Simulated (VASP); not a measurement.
# Rb4Be8B4O12F7 (a cell with a defect) in VASP: further runs, part 3 of 4

VASP 6.6.1.

## Step 5: Single point, PBE

INCAR

```
PREC = Accurate ; ENCUT = 520
EDIFF = 1E-6 ; ISMEAR = -1
SIGMA = 0.05 ; LREAL = Auto
LASPH = True ; NELM = 100
ALGO = Normal ; ISIF = 2
LWAVE = False ; LCHARG = False
GGA = PE ; NBANDS = 116
```

KPOINTS

```
Automatic mesh
0
Gamma
  1 1 1
```

POSCAR

```
Rb4Be8B4O12F7
1.0
   -4.5618050000     -2.6337600000      6.9578660000
    4.5618050000     -2.6337600000      6.9578660000
    0.0000000000      5.2675190000      6.9578660000
Rb Be B O F
4 8 4 12 7
Direct
   -0.0195072664     -0.0199456893      0.0078196934
    0.4363978962      0.5426716190      0.0119096155
    0.5002023268      0.0572636216      0.4684808002
    0.0185157060      0.4708805046      0.4813180861
    0.2090958515      0.1775732415      0.2018015674
    0.8659198786      0.7634165932      0.7778958606
    0.6975690614      0.6639420212      0.1883606740
    0.2877466990      0.3325316032      0.8036352942
    0.6487002125      0.2081289913      0.7315744820
    0.2864987946      0.8089674227      0.3170933232
    0.2180528879      0.7092838809      0.6956752293
    0.7953895630      0.3059561041      0.3220074127
    0.4913652299      0.5138124849      0.4868889620
    0.0175290505      0.0078618244      0.5063813668
    0.0301914458      0.5198221950      0.0197443856
    0.5056524367     -0.0397018693      0.0176747281
    0.5000097217      0.6579954313      0.3326817904
    0.6523603623      0.3690076105      0.5012109329
    0.3516011211      0.5202624295      0.6440753882
    0.0171848453      0.1744252359      0.3573513389
    0.1596084717      0.8478886590      0.4957942521
    0.8849311205     -0.0181324694      0.6477318098
    0.0255388494      0.6621070499      0.8739967077
    0.1829938081      0.3571354033      0.0092777476
    0.8926983266      0.5103935153      0.1817187882
    0.5181644215      0.1055645843      0.8630918097
    0.6628183321      0.8183707944      0.0052580112
    0.3593562864     -0.0253598512      0.1606954718
    0.3273239473      0.2339179380      0.2297621381
    0.8140674192      0.6611893369      0.7268264688
    0.2269567760      0.2261676147      0.7681264928
    0.7783837203      0.2925453295      0.7742487676
    0.1818200217      0.7786890242      0.2523484595
    0.3195032515      0.7930877209      0.7332479673
    0.7718310316      0.2038321803      0.2369355936
```

Potentials or basis: VASP PAW PBE potentials, release 64 (Rb_sv, Be, B, O, F).

Started as:

```bash
cat potpaw_PBE.64/Rb_sv/POTCAR potpaw_PBE.64/Be/POTCAR potpaw_PBE.64/B/POTCAR potpaw_PBE.64/O/POTCAR potpaw_PBE.64/F/POTCAR > POTCAR
mpirun -np 1 vasp_gam > vasp.out
```

OUTCAR:

```text
PREC = Accurate
   ENCUT = 520
   EDIFF = 1E-6
   ISMEAR = -1
   LREAL = Auto
   LASPH = True
   NELM = 100
   ISIF = 2
   GGA = PE

 ion  position               nearest neighbor table
   1  0.980  0.980  0.008-  33 2.82  35 2.85  32 2.93  31 3.11  34 3.15  23 3.28  22 3.59  27 3.65
                            11 3.68  15 3.80   7 3.86   9 3.86   6 3.95  10 3.99   2 4.08   3 4.34
   2  0.436  0.543  0.012-  34 2.67  29 2.80  33 3.02  32 3.25  24 3.29  30 3.38  11 3.46  15 3.61
                            35 3.64  17 3.69  19 3.71  27 3.71  10 3.73  23 3.84   5 3.85   9 3.92
   3  0.500  0.057  0.468-  29 2.61  35 2.72  34 2.88  31 3.06  12 3.54  18 3.68   5 3.70  26 3.73
                            30 3.81  28 3.85   8 3.90   9 3.96  11 4.01   4 4.11   2 4.32   1 4.34
   4  0.019  0.471  0.481-  30 2.76  32 2.80  33 3.04  25 3.10  31 3.15  29 3.17  20 3.23  18 3.60
                             5 3.66  15 3.81  12 3.82   6 3.84   8 3.90   7 3.94  14 3.95  10 3.95
   5  0.209  0.178  0.202-  29 1.47  20 1.61  24 1.72  28 1.74   4 3.66   3 3.70   2 3.85
   6  0.866  0.763  0.778-  30 1.45  23 1.64  22 1.76  27 2.05   4 3.84   1 3.95
   7  0.698  0.664  0.188-  27 1.61  25 1.62  17 1.62   1 3.86   4 3.94   2 3.94
   8  0.288  0.333  0.804-  31 1.45  24 1.67  19 1.73  26 2.15   3 3.90   4 3.90   2 3.96
   9  0.649  0.208  0.732-  26 1.49  32 1.83  18 1.85   1 3.86   2 3.92   3 3.96   4 4.03
[... 268 lines left out ...]
      6     -22.3726      2.00000
[... 96 lines left out ...]
    103       6.8813      0.00000
    104       7.0768      0.00000
 [bands above 104 left out]

------------------------ aborting loop because EDIFF is reached ----------------------------------------

  FORCE on cell =-STRESS in cart. coord.  units (eV):
  Direction    XX          YY          ZZ          XY          YZ          ZX
  --------------------------------------------------------------------------------------
  -------------------------------------------------------------------------------------
  Total       -1.3003827      2.1720734     -0.0183438      1.8075385      3.3078666     -1.4255057
  in kB       -4.1537620      6.9381695     -0.0585950      5.7737499     10.5661895     -4.5534373
  external PRESSURE =       0.9086042 kB  Pullay stress =       0.0000000 kB

 VOLUME and BASIS-vectors are now :
 -----------------------------------------------------------------------------
  energy-cutoff  :      520.00
  volume of cell :      501.58
      direct lattice vectors                 reciprocal lattice vectors
    -4.561805000 -2.633760000  6.957866000    -0.109605737 -0.063280894  0.047907406
     4.561805000 -2.633760000  6.957866000     0.109605737 -0.063280894  0.047907406
     0.000000000  5.267519000  6.957866000     0.000000000  0.126561788  0.047907415

 POSITION                                       TOTAL-FORCE (eV/Angst)
 -----------------------------------------------------------------------------------
     -0.00200     -5.12242     13.69563         0.318698     -0.388093      0.129508
      0.48480     -2.51590      6.89510        -0.602189     -0.226450      0.215350
     -2.02060      0.99950      7.13840        -0.314517      0.506875      0.069970
      2.06360      1.24640      6.75410         0.071916      0.336414     -0.047644
     -0.14380      0.04460      4.09450         0.069921     -0.892600     -0.754841
     -0.46760     -0.19370     16.74920         1.719595     -0.100031      1.715511
[... 27 lines left out ...]
      2.16040      0.93210     12.84310         0.351277      0.429268     -0.950905
     -2.59110     -1.32160      8.43710         0.729017     -0.089946      0.514714
 -----------------------------------------------------------------------------------
    total drift:                               -0.008121      0.000357     -0.006059

  FREE ENERGIE OF THE ION-ELECTRON SYSTEM (eV)
  ---------------------------------------------------
  free  energy   TOTEN  =      -222.3458828428 eV

  energy  without entropy=     -222.2765681247  energy(sigma->0) =     -222.31122548
```

OSZICAR:

```text
N       E                     dE             d eps       ncg     rms          rms(c)
DAV:   1     0.193704884487E+04    0.19370E+04   -0.10760E+05   232   0.156E+03
DAV:   2    -0.616057837984E+02   -0.19987E+04   -0.19273E+04   300   0.390E+02
DAV:   3    -0.237839561810E+03   -0.17623E+03   -0.17515E+03   272   0.136E+02
DAV:   4    -0.245230816001E+03   -0.73913E+01   -0.73745E+01   304   0.246E+01
DAV:   5    -0.245419444192E+03   -0.18863E+00   -0.18853E+00   352   0.369E+00    0.286E+01
DAV:   6    -0.223203833072E+03    0.22216E+02   -0.86606E+01   264   0.307E+01    0.107E+01
DAV:   7    -0.222672101298E+03    0.53173E+00   -0.49705E+00   304   0.715E+00    0.637E+00
DAV:   8    -0.222345453836E+03    0.32665E+00   -0.10728E+00   272   0.395E+00    0.142E+00
DAV:   9    -0.222336224197E+03    0.92296E-02   -0.20505E-01   296   0.151E+00    0.491E-01
DAV:  10    -0.222342942125E+03   -0.67179E-02   -0.25553E-02   312   0.534E-01    0.244E-01
DAV:  11    -0.222345024580E+03   -0.20825E-02   -0.43774E-03   296   0.288E-01    0.113E-01
DAV:  12    -0.222345804033E+03   -0.77945E-03   -0.15251E-03   264   0.156E-01    0.447E-02
DAV:  13    -0.222345874648E+03   -0.70616E-04   -0.50385E-04   272   0.874E-02    0.251E-02
DAV:  14    -0.222345880962E+03   -0.63135E-05   -0.62284E-05   296   0.329E-02    0.109E-02
DAV:  15    -0.222345882634E+03   -0.16719E-05   -0.23753E-05   264   0.186E-02    0.499E-03
DAV:  16    -0.222345882843E+03   -0.20894E-06   -0.48963E-06   256   0.882E-03
   1 F= -.22234588E+03 E0= -.22231123E+03  d E =-.693147E-01
```

Wall time 2.1 min (1 thread of Intel Xeon Platinum 8488C (Sapphire Rapids), shared host); peak memory 0.69 GiB.

Results:

```
Free energy            : -222.3459 eV
Pressure               : 0.1 GPa
Largest force          : 6.245 eV/Å
Band gap on the k mesh : none (metal or under the smearing width)
```

Forces in eV/Å, atoms in the order of the input:
```
Rb   0.319 -0.388  0.130
Rb  -0.602 -0.226  0.215
Rb  -0.315  0.507  0.070
Rb   0.072  0.336 -0.048
Be   0.070 -0.893 -0.755
Be   1.720 -0.100  1.716
Be   0.818 -0.858 -0.369
Be  -0.245  0.799  1.332
Be  -1.607 -2.070  1.755
Be  -0.695 -1.174  1.578
Be   0.355 -0.867 -0.346
Be  -1.859 -0.242  1.690
B   -1.653  0.217  1.121
B   -0.913 -3.938 -0.549
B   -3.535  1.919 -0.895
B   -0.166 -1.904  0.517
O   -0.385 -0.004 -0.422
O   -0.448  0.908 -1.187
O    0.148  1.981 -0.516
O   -0.704  1.460 -0.557
O   -1.190  0.812  2.058
O    3.316  5.255 -0.621
O    0.978 -3.274  0.172
O    1.609 -0.715 -0.752
O    1.943  1.034 -0.998
O    2.139 -1.793  0.266
O   -2.216  0.944 -0.037
O    1.735  1.261 -0.123
F   -0.152  0.359  2.122
F    0.090 -0.106 -0.157
F    0.313 -0.432 -0.954
F    0.334  0.866 -2.107
F   -0.353 -0.015 -2.914
F    0.351  0.429 -0.951
F    0.729 -0.090  0.515
```

Caveat: an odd number of electrons without spin polarisation forces a metal; a magnetic or distorted state may lie lower.

## Step 6: Single point, PBE

INCAR

```
SYSTEM = Rb4Be8B4O12F7
PREC     = Accurate       ! precision mode
ENCUT    = 520            ! plane-wave cutoff, eV
EDIFF    = 1E-6           ! SCF threshold, eV
ISMEAR   = -1             ! smearing method
SIGMA    = 0.05           ! smearing width, eV
LREAL    = Auto         
LASPH    = .TRUE.         ! aspherical terms in the spheres
NELM     = 100            ! most SCF steps
ALGO     = Normal         ! electronic algorithm
ISIF     = 2              ! what is computed and relaxed
LWAVE    = .FALSE.        ! write WAVECAR
LCHARG   = .FALSE.        ! write CHGCAR
GGA      = PE             ! functional
NBANDS   = 116            ! bands
```

KPOINTS

```
regular mesh
0
G
  1 1 1
  0 0 0
```

POSCAR

```
Rb4Be8B4O12F7
1.0
   -4.5618050000     -2.6337600000      6.9578660000
    4.5618050000     -2.6337600000      6.9578660000
    0.0000000000      5.2675190000      6.9578660000
Rb Be B O F
4 8 4 12 7
Direct
   -0.0567030955      0.0194509707     -0.0007049155
    0.4713967836      0.5722998253     -0.0199056936
    0.5153838071      0.0679512667      0.4884015765
    0.0006682944      0.4804564485      0.4787960144
    0.2317573499      0.1849557001      0.2137101286
    0.8486103671      0.7792080143      0.8075116464
    0.6842927264      0.6710523533      0.1686854204
    0.3163863529      0.2895767896      0.8269474654
    0.7112512478      0.2129835665      0.6878974114
    0.3003082028      0.8288270676      0.3277769496
    0.2376946925      0.6738816843      0.7190241550
    0.8567244818      0.3026455591      0.3213282076
    0.5378462354      0.4909130587      0.5070708010
    0.0461026586      0.0079160197      0.5285737430
    0.0335989585      0.4926058647     -0.0006270096
    0.5125712020     -0.0065654116     -0.0180544559
    0.5532124095      0.6461361535      0.3700406721
    0.6952997103      0.3295234441      0.5094691127
    0.3929761993      0.4798716278      0.6629822679
    0.0507634552      0.1805804903      0.3623725762
    0.2046022382      0.8601760735      0.5193280795
    0.8925498256     -0.0207728614      0.6734956812
    0.0398682094      0.6528492553      0.8632624866
    0.1750049488      0.3208244216      0.0209957596
    0.8611761476      0.5017350930      0.1373476031
    0.5201663988      0.1518253584      0.8364592535
    0.6470000546      0.8331325175     -0.0190955243
    0.3453346688     -0.0113224001      0.1469397933
    0.3799880232      0.2291486077      0.2242079607
    0.8479488116      0.7295746154      0.6757105387
    0.2170397655      0.2156587332      0.7724554953
    0.7529314547      0.2834462399      0.7716479270
    0.2486258783      0.6921783756      0.2945888969
    0.3051414090      0.7791862224      0.7703358531
    0.8079306261      0.2133633440      0.2481326041
```

Potentials or basis: VASP PAW PBE potentials, release 64 (Rb_sv, Be, B, O, F).

Started as:

```bash
cat potpaw_PBE.64/Rb_sv/POTCAR potpaw_PBE.64/Be/POTCAR potpaw_PBE.64/B/POTCAR potpaw_PBE.64/O/POTCAR potpaw_PBE.64/F/POTCAR > POTCAR
mpirun -np 1 vasp_gam > vasp.out
```

Wall time 3 min (1 thread of Intel Xeon Platinum 8488C (Sapphire Rapids), shared host); peak memory 0.7 GiB.

Results (log left out):

| Item | Value |
| --- | --- |
| Free energy | -223.4283 eV |
| Pressure | -1.6 GPa |
| Largest force | 4.091 eV/Å |
| Band gap on the k mesh | none (metal or under the smearing width) |

Forces in eV/Å, atoms in the order of the input:
```
Rb  -0.228 -0.157  0.501
Rb  -1.007  0.621  0.496
Rb  -0.344  0.327  0.190
Rb   0.068  0.023  0.643
Be  -1.110 -2.086 -0.767
Be   0.905 -0.988  2.136
Be  -0.280  0.124  0.322
Be  -0.262 -0.399 -0.384
Be  -1.939  2.739 -2.341
Be  -1.240 -0.069 -1.249
Be   0.560 -1.455  0.195
Be   0.115 -0.327 -0.569
B   -1.449  0.673  0.524
B    0.202  0.086 -0.982
B   -0.681  2.023 -0.261
B    2.537  1.650 -0.037
O    0.854 -1.468 -0.943
O    2.451 -2.791 -1.291
O    1.797  0.778 -0.025
O   -0.634  3.894  0.340
O    0.692 -0.407 -0.601
O    1.631 -1.933  1.618
O   -1.037 -0.097 -0.118
O    2.742 -1.501  0.924
O   -0.307 -0.013  0.890
O   -0.737  1.642 -0.602
O   -2.472  0.645  0.269
O   -1.128 -1.942  0.911
F    0.667  0.210 -0.294
F   -0.371  0.167 -2.859
F   -0.042 -0.676  0.664
F    0.105  0.362  3.747
F    0.246 -0.171  0.995
F    0.062  0.191 -0.682
F   -0.365  0.324 -1.362
```

Stress tensor (GPa, compression positive):
```
-3.37 -1.11 -0.47
-1.11 -4.28  2.03
-0.47  2.03  2.94
```

Levels at points of the mesh, in eV from the Fermi level:
```
           k point  band 90  band 91  band 92  band 93  band 94  band 95  band 96  band 97
(0.00, 0.00, 0.00)    -5.02    -4.99    -4.81     0.00     1.63     1.93     2.07     2.26
```

Caveat: an odd number of electrons without spin polarisation forces a metal; a magnetic or distorted state may lie lower.

(Part 3 of 4 ends here.)
